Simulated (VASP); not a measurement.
# KMnSb (P4/nmm) in VASP: single point with PBEsol

Aim: the single point of KMnSb with PBEsol.

Program: VASP 6.6.1. These are calculated values, not measurements. Logs are shortened: lines on timing, memory, paths and dates and some standing lists are left out, and cuts for length are marked.

## (1) The cell of the first run

Symmetry: P4/nmm, No. 129, tetragonal system. Conventional cell: a = 4.629 Å, b = 4.629 Å, c = 8.121 Å, α = 90.00°, β = 90.00°, γ = 90.00°. K (site symmetry 4mm) has 6 Sb at 3.49 to 4.39 Å and 4 Mn at 3.63 Å and 8 K at 4.14 to 4.63 Å within 4.7 Å. Within 3.7 Å of Mn (site symmetry -4m2) lie 4 Sb at 2.81 Å and 4 Mn at 3.27 Å and 4 K at 3.63 Å. Sb (site symmetry 4mm) has 4 Mn at 2.81 Å and 5 K at 3.49 to 3.74 Å within 3.8 Å.

## (2) Single point, PBEsol, collinear spin, antiferromagnetic start

File INCAR:

```
SYSTEM = KMnSb
  PREC = Accurate
  ENCUT = 520
  EDIFF = 1E-7
  ISMEAR = -1
  SIGMA = 0.15
  LREAL = .FALSE.
  LASPH = .TRUE.
  NELM = 150
  ALGO = Normal
  ISIF = 2
  LWAVE = .FALSE.
  LCHARG = .FALSE.
  ISPIN = 2
  MAGMOM = 0 0 3.5 -3.5 0 0
  LORBIT = 11
  LMAXMIX = 4
  GGA = PS
  NBANDS = 40
  KPAR = 4
```

File KPOINTS:

```
Automatic mesh
0
G
  8 8 6
  0 0 0
```

File POSCAR:

```
KMnSb
1.0
    4.6290000000      0.0000000000      0.0000000000
    0.0000000000      4.6290000000      0.0000000000
    0.0000000000      0.0000000000      8.1210000000
K Mn Sb
2 2 2
Direct
    0.0000000000      0.5000000000      0.6560000000
    0.5000000000      0.0000000000      0.3440000000
    0.0000000000      0.0000000000      0.0000000000
    0.5000000000      0.5000000000      0.0000000000
    0.0000000000      0.5000000000      0.1960000000
    0.5000000000      0.0000000000      0.8040000000
```

Potentials or basis: VASP PAW PBE potentials, release 64 (K_sv, Mn_pv, Sb).

Launch:

```console
$ cat potpaw_PBE.64/K_sv/POTCAR potpaw_PBE.64/Mn_pv/POTCAR potpaw_PBE.64/Sb/POTCAR > POTCAR
$ mpirun -np 4 vasp_std > vasp.out
```

OUTCAR:

```text
SYSTEM = KMnSb
   PREC = Accurate
   ENCUT = 520
   EDIFF = 1E-7
   ISMEAR = -1
   LREAL = .FALSE.
   LASPH = .TRUE.
   NELM = 150
   ISIF = 2
   ISPIN = 2
   LORBIT = 11
   GGA = PS

 ion  position               nearest neighbor table
   1  0.000  0.500  0.656-   6 3.49   6 3.49   6 3.49   6 3.49   5 3.74
   2  0.500  0.000  0.344-   5 3.49   5 3.49   5 3.49   5 3.49   6 3.74
   3  0.000  0.000  0.000-   5 2.81   6 2.81   5 2.81   6 2.81
   4  0.500  0.500  0.000-   5 2.81   6 2.81   6 2.81   5 2.81
   5  0.000  0.500  0.196-   3 2.81   4 2.81   3 2.81   4 2.81   2 3.49   2 3.49   2 3.49   2 3.49
                             1 3.74
   6  0.500  0.000  0.804-   3 2.81   4 2.81   4 2.81   3 2.81   1 3.49   1 3.49   1 3.49   1 3.49
                             2 3.74

  LATTYP: Found a simple tetragonal cell.
 ALAT       =     4.6290000000
 C/A-ratio  =     1.7543745949

  Lattice vectors:

 A1 = (   4.6290000000,   0.0000000000,   0.0000000000)
 A2 = (   0.0000000000,   4.6290000000,   0.0000000000)
 A3 = (   0.0000000000,   0.0000000000,   8.1210000000)

Analysis of symmetry for initial positions (statically):
=====================================================================
 Subroutine PRICEL returns:
 Original cell was already a primitive cell.

 Routine SETGRP: Setting up the symmetry group for a
 simple tetragonal supercell.

 Subroutine GETGRP returns: Found 16 space group operations
 (whereof  8 operations were pure point group operations)
 out of a pool of 16 trial point group operations.

The static configuration has the point symmetry D_2d.
 The point group associated with its full space group is D_4h.

Analysis of symmetry for dynamics (positions and initial velocities):
=====================================================================
 Subroutine PRICEL returns:
 Original cell was already a primitive cell.

 Routine SETGRP: Setting up the symmetry group for a
 simple tetragonal supercell.

 Subroutine GETGRP returns: Found 16 space group operations
 (whereof  8 operations were pure point group operations)
 out of a pool of 16 trial point group operations.

The dynamic configuration has the point symmetry D_2d.
 The point group associated with its full space group is D_4h.

Analysis of structural, dynamic, and magnetic symmetry:
=====================================================================
 Subroutine PRICEL returns:
 Original cell was already a primitive cell.

 Routine SETGRP: Setting up the symmetry group for a
 simple tetragonal supercell.

 Subroutine GETGRP returns: Found 16 space group operations
 (whereof  8 operations were pure point group operations)
 out of a pool of 16 trial point group operations.

The overall configuration has the point symmetry D_2d.
 The point group associated with its full space group is D_4h.

 Subroutine INISYM returns: Found 16 space group operations
 (whereof  8 operations are pure point group operations),
 and found     1 'primitive' translations

----------------------------------------------------------------------------------------

                                     Primitive cell

  volume of cell :     174.0139

  direct lattice vectors                    reciprocal lattice vectors
     4.629000000  0.000000000  0.000000000     0.216029380  0.000000000  0.000000000
     0.000000000  4.629000000  0.000000000     0.000000000  0.216029380  0.000000000
     0.000000000  0.000000000  8.121000000     0.000000000  0.000000000  0.123137545

  length of vectors
     4.629000000  4.629000000  8.121000000     0.216029380  0.216029380  0.123137545

  position of ions in fractional coordinates (direct lattice)
     0.000000000  0.500000000  0.656000000
     0.500000000  0.000000000  0.344000000
     0.000000000  0.000000000  0.000000000
     0.500000000  0.500000000  0.000000000
     0.000000000  0.500000000  0.196000000
     0.500000000  0.000000000  0.804000000

  ion indices of the primitive-cell ions
   primitive index   ion index
                 1           1
                 2           2
                 3           3
[... 37 lines left out ...]
  0.125000  0.125000  0.000000      4.000000
[... 16 lines left out ...]
  0.375000  0.125000  0.166667     16.000000
  0.500000  0.125000  0.166667      8.000000
 [... further k-points ...]
   k-points           NKPTS =     60   k-points in BZ     NKDIM =     60   number of bands    NBANDS=     40
   number of dos      NEDOS =    301   number of ions     NIONS =      6
   total plane-waves  NPLWV =  77760
   dimension x,y,z NGX =    36 NGY =   36 NGZ =   60
   dimension x,y,z NGXF=    72 NGYF=   72 NGZF=  120
   ions per type =               2   2   2
   NGX,Y,Z   is equivalent  to a cutoff of  12.93, 12.93, 12.28 a.u.
   NGXF,Y,Z  is equivalent  to a cutoff of  25.86, 25.86, 24.57 a.u.
 SYSTEM =  KMnSb
   PREC   = accura    normal or accurate (medium, high low for compatibility)
   ISTART =      0    job   : 0-new  1-cont  2-samecut
   ICHARG =      2    charge: 1-file 2-atom 10-const
   ISPIN  =      2    spin polarized calculation?
   LNONCOLLINEAR =      F non collinear calculations
   LSORBIT =      F    spin-orbit coupling
   LASPH  =      T    aspherical Exc in radial PAW
   ENCUT  =  520.0 eV  38.22 Ry    6.18 a.u.   8.61  8.61 15.10*2*pi/ulx,y,z
   NELM   =    150;   NELMIN=  2; NELMDL= -5     # of ELM steps
   EDIFF  = 0.1E-06   stopping-criterion for ELM
   LREAL  =      F    real-space projection
   EDIFFG = 0.1E-05   stopping-criterion for IOM
   NSW    =      0    number of steps for IOM
   IBRION =     -1    ionic relax: 0-MD 1-quasi-New 2-CG
   NFREE  =      0    steps in history (QN), initial steepest desc. (CG)
   ISIF   =      2    stress and relaxation
   ISYM   =      2    0-nonsym 1-usesym 2-fastsym
   POTIM  = 0.5000    time-step for ionic-motion
   TEBEG  =    0.0;   TEEND  =   0.0 temperature during run
   PSTRESS=    0.0 pullay stress
   NELECT =      54.0000    total number of electrons
   NUPDOWN=      -1.0000    fix difference up-down
   EMIN   =  10.00;   EMAX   =-10.00  energy-range for DOS
   EFERMI =   0.00;   METHOD = LEGACY
   ISMEAR =    -1;   SIGMA  =   0.15  broadening in eV -4-tet -1-fermi 0-gaus
   EFERMI_NEDOS =   21; number of points for ismear=-14 and -15
   IALGO  =     38    algorithm
   IMIX   =      4    mixing-type and parameters
     AMIX     =   0.40;   BMIX     =  1.00
     AMIX_MAG =   1.60;   BMIX_MAG =  1.00
  volume/ion in A,a.u.               =      29.00       195.72
  Fermi-wavevector in a.u.,A,eV,Ry     =   1.108353  2.094484 16.714030  1.228447
  Thomas-Fermi vector in A             =   2.244879
   LORBIT       =     11    0 simple, 1 ext, 2 COOP (PROOUT), +10 PAW based schemes
   GGA     = PS    functional components
   LHFCALC =     F    Hartree Fock is set to
   AEXX    =    0.0000 exact exchange contribution
   IVDW    =     0    specifies the selected vdW correction
   LEPSILON=     F    determine dielectric tensor
   LRPA    =     F    only Hartree local field effects (RPA)
 spin polarized calculation
  energy-cutoff  :      520.00
  volume of cell :      174.01
 maximum number of plane-waves:      4735
 NGX is ok and might be reduce to    36
   NGX = 17   NGY = 17   NGZ = 31

 number of electron      54.0000005 magnetization      -0.0000000

 number of electron      54.0000005 magnetization       0.0000000

 Free energy of the ion-electron system (eV)
  ---------------------------------------------------
  ext. energy  EPLUGINS =         0.00000000
  ---------------------------------------------------
  free energy    TOTEN  =       -31.75753983 eV

  energy without entropy =      -31.69561559  energy(sigma->0) =      -31.72657771

 E-fermi :   3.8360     XC(G=0):  -8.9139

 val. band max:        3.5338624571   @ k =   0.0000   0.0000   0.0000
 cond. band min:       4.2497089635   @ k =   0.5000   0.5000   0.0000
 fundamental gap:      0.7158465064
 Fermi energy:         3.8359816692

 spin component 1

 k-point     1 :       0.0000    0.0000    0.0000
  band No.  band energies     occupation
      1     -46.2526      1.00000
      2     -46.1880      1.00000
      3     -46.1880      1.00000
      4     -42.1775      1.00000
      5     -42.1512      1.00000
      6     -42.1512      1.00000
[... 997 lines left out ...]
     38       8.2295      0.00000
     39       8.8074      0.00000

 [... further k-points ...]

 spin component 2

 k-point     1 :       0.0000    0.0000    0.0000
  band No.  band energies     occupation
      1     -46.2526      1.00000
      2     -46.1880      1.00000
      3     -46.1880      1.00000
      4     -42.1775      1.00000
      5     -42.1512      1.00000
      6     -42.1512      1.00000
[... 997 lines left out ...]
     38       8.2295      0.00000
     39       8.8074      0.00000

 [... further k-points ...]

 [bands above 39 left out]

------------------------ aborting loop because EDIFF is reached ----------------------------------------

  FORCE on cell =-STRESS in cart. coord.  units (eV):
  Direction    XX          YY          ZZ          XY          YZ          ZX
  --------------------------------------------------------------------------------------
  -------------------------------------------------------------------------------------
  Total       -2.5749979     -2.5749979     -1.8660917      0.0000000      0.0000000     -0.0000000
  in kB      -23.7084736    -23.7084736    -17.1814455      0.0000000      0.0000000     -0.0000000
  external PRESSURE =     -21.5327976 kB  Pullay stress =       0.0000000 kB

 VOLUME and BASIS-vectors are now :
 -----------------------------------------------------------------------------
  energy-cutoff  :      520.00
  volume of cell :      174.01
      direct lattice vectors                 reciprocal lattice vectors
     4.629000000  0.000000000  0.000000000     0.216029380  0.000000000  0.000000000
     0.000000000  4.629000000  0.000000000     0.000000000  0.216029380  0.000000000
     0.000000000  0.000000000  8.121000000     0.000000000  0.000000000  0.123137545

 POSITION                                       TOTAL-FORCE (eV/Angst)
 -----------------------------------------------------------------------------------
      0.00000      2.31450      5.32738         0.000000      0.000000     -0.004893
      2.31450      0.00000      2.79362         0.000000     -0.000000      0.004893
      0.00000      0.00000      0.00000         0.000000     -0.000000      0.000000
      2.31450      2.31450      0.00000        -0.000000      0.000000      0.000000
      0.00000      2.31450      1.59172         0.000000     -0.000000     -0.646717
      2.31450      0.00000      6.52928         0.000000     -0.000000      0.646717
 -----------------------------------------------------------------------------------
    total drift:                                0.000000      0.000000     -0.000000

  FREE ENERGIE OF THE ION-ELECTRON SYSTEM (eV)
  ---------------------------------------------------
  free  energy   TOTEN  =       -31.7575398271 eV

  energy  without entropy=      -31.6956155927  energy(sigma->0) =      -31.72657771

 total charge

# of ion       s       p       d       tot
------------------------------------------
    1        1.966   5.563   0.038   7.567
    2        1.966   5.563   0.038   7.567
    3        0.264   6.184   4.945  11.393
    4        0.264   6.184   4.945  11.393
    5        1.119   1.371   0.018   2.507
    6        1.119   1.371   0.018   2.507
--------------------------------------------------
tot          6.698  26.236  10.001  42.934

 magnetization (x)

# of ion       s       p       d       tot
------------------------------------------
    1        0.000   0.000   0.000   0.000
    2        0.000   0.000   0.000   0.000
    3        0.046   0.048   3.800   3.894
    4       -0.046  -0.048  -3.800  -3.894
    5        0.000   0.000   0.000   0.000
    6        0.000   0.000   0.000   0.000
--------------------------------------------------
tot          0.000   0.000   0.000   0.000
```

Run time: 5.3 min. Hardware: 4 MPI ranks of Intel Xeon Platinum 8259CL at 2.50GHz (Skylake/Cascade Lake), shared host; peak memory 0.76 GiB.

Results:

* Free energy: -31.7575 eV
* Pressure: -2.2 GPa
* Largest force: 0.647 eV/Å
* Band gap on the k mesh: 0.72 eV (least direct gap 0.78 eV)
* Net moment: 0.00 μB per cell
* Site moments: K +0.00; Mn +3.89, -3.89; Sb +0.00 μB
* Valence electrons inside the program's atomic spheres: K 7.57; Mn 11.39; Sb 2.51

Forces in eV/Å, atoms in the order of the input:
```
K    0.000  0.000 -0.005
K    0.000  0.000  0.005
Mn   0.000  0.000  0.000
Mn   0.000  0.000  0.000
Sb   0.000  0.000 -0.647
Sb   0.000  0.000  0.647
```

Stress tensor (GPa, compression positive):
```
-2.37  0.00  0.00
 0.00 -2.37  0.00
 0.00  0.00 -1.72
```

Levels at points of the mesh, in eV from the valence-band top:
Spin up:
```
           k point  band 25  band 26  band 27  band 28  band 29  band 30
(0.00, 0.00, 0.00)    -0.29     0.00     0.00     0.78     1.30     1.34
(0.50, 0.00, 0.00)    -0.82    -0.81    -0.56     1.09     1.24     1.26
(0.50, 0.50, 0.00)    -1.50    -1.50    -1.37     0.72     0.72     1.31
(0.00, 0.00, 0.50)    -0.81     0.00     0.00     0.95     1.17     1.34
(0.50, 0.00, 0.50)    -0.80    -0.58    -0.39     1.05     1.19     1.71
(0.50, 0.50, 0.50)    -1.72    -1.58    -1.39     0.85     0.85     1.30
```
Spin down:
```csv
k point,band 24,band 25,band 26,band 27,band 28,band 29,band 30,band 31
"(0.00, 0.00, 0.00)",-1.41,-0.29,0.00,0.00,0.78,1.30,1.34,1.59
"(0.50, 0.00, 0.00)",-1.41,-0.82,-0.81,-0.56,1.09,1.24,1.26,1.70
"(0.50, 0.50, 0.00)",-1.59,-1.50,-1.50,-1.37,0.72,0.72,1.31,1.33
"(0.00, 0.00, 0.50)",-1.42,-0.81,0.00,0.00,0.95,1.17,1.34,2.35
"(0.50, 0.00, 0.50)",-1.21,-0.80,-0.58,-0.39,1.05,1.19,1.71,1.71
"(0.50, 0.50, 0.50)",-1.72,-1.72,-1.58,-1.39,0.85,0.85,1.30,1.34
```

Caveat: the antiferromagnetic order is the one typed at the start, and another may lie lower; the PAW data sets were made with another functional, which shifts forces and pressure a little; spin-orbit coupling is left out, which moves the levels of the heavy elements. A k mesh can miss the band edges.
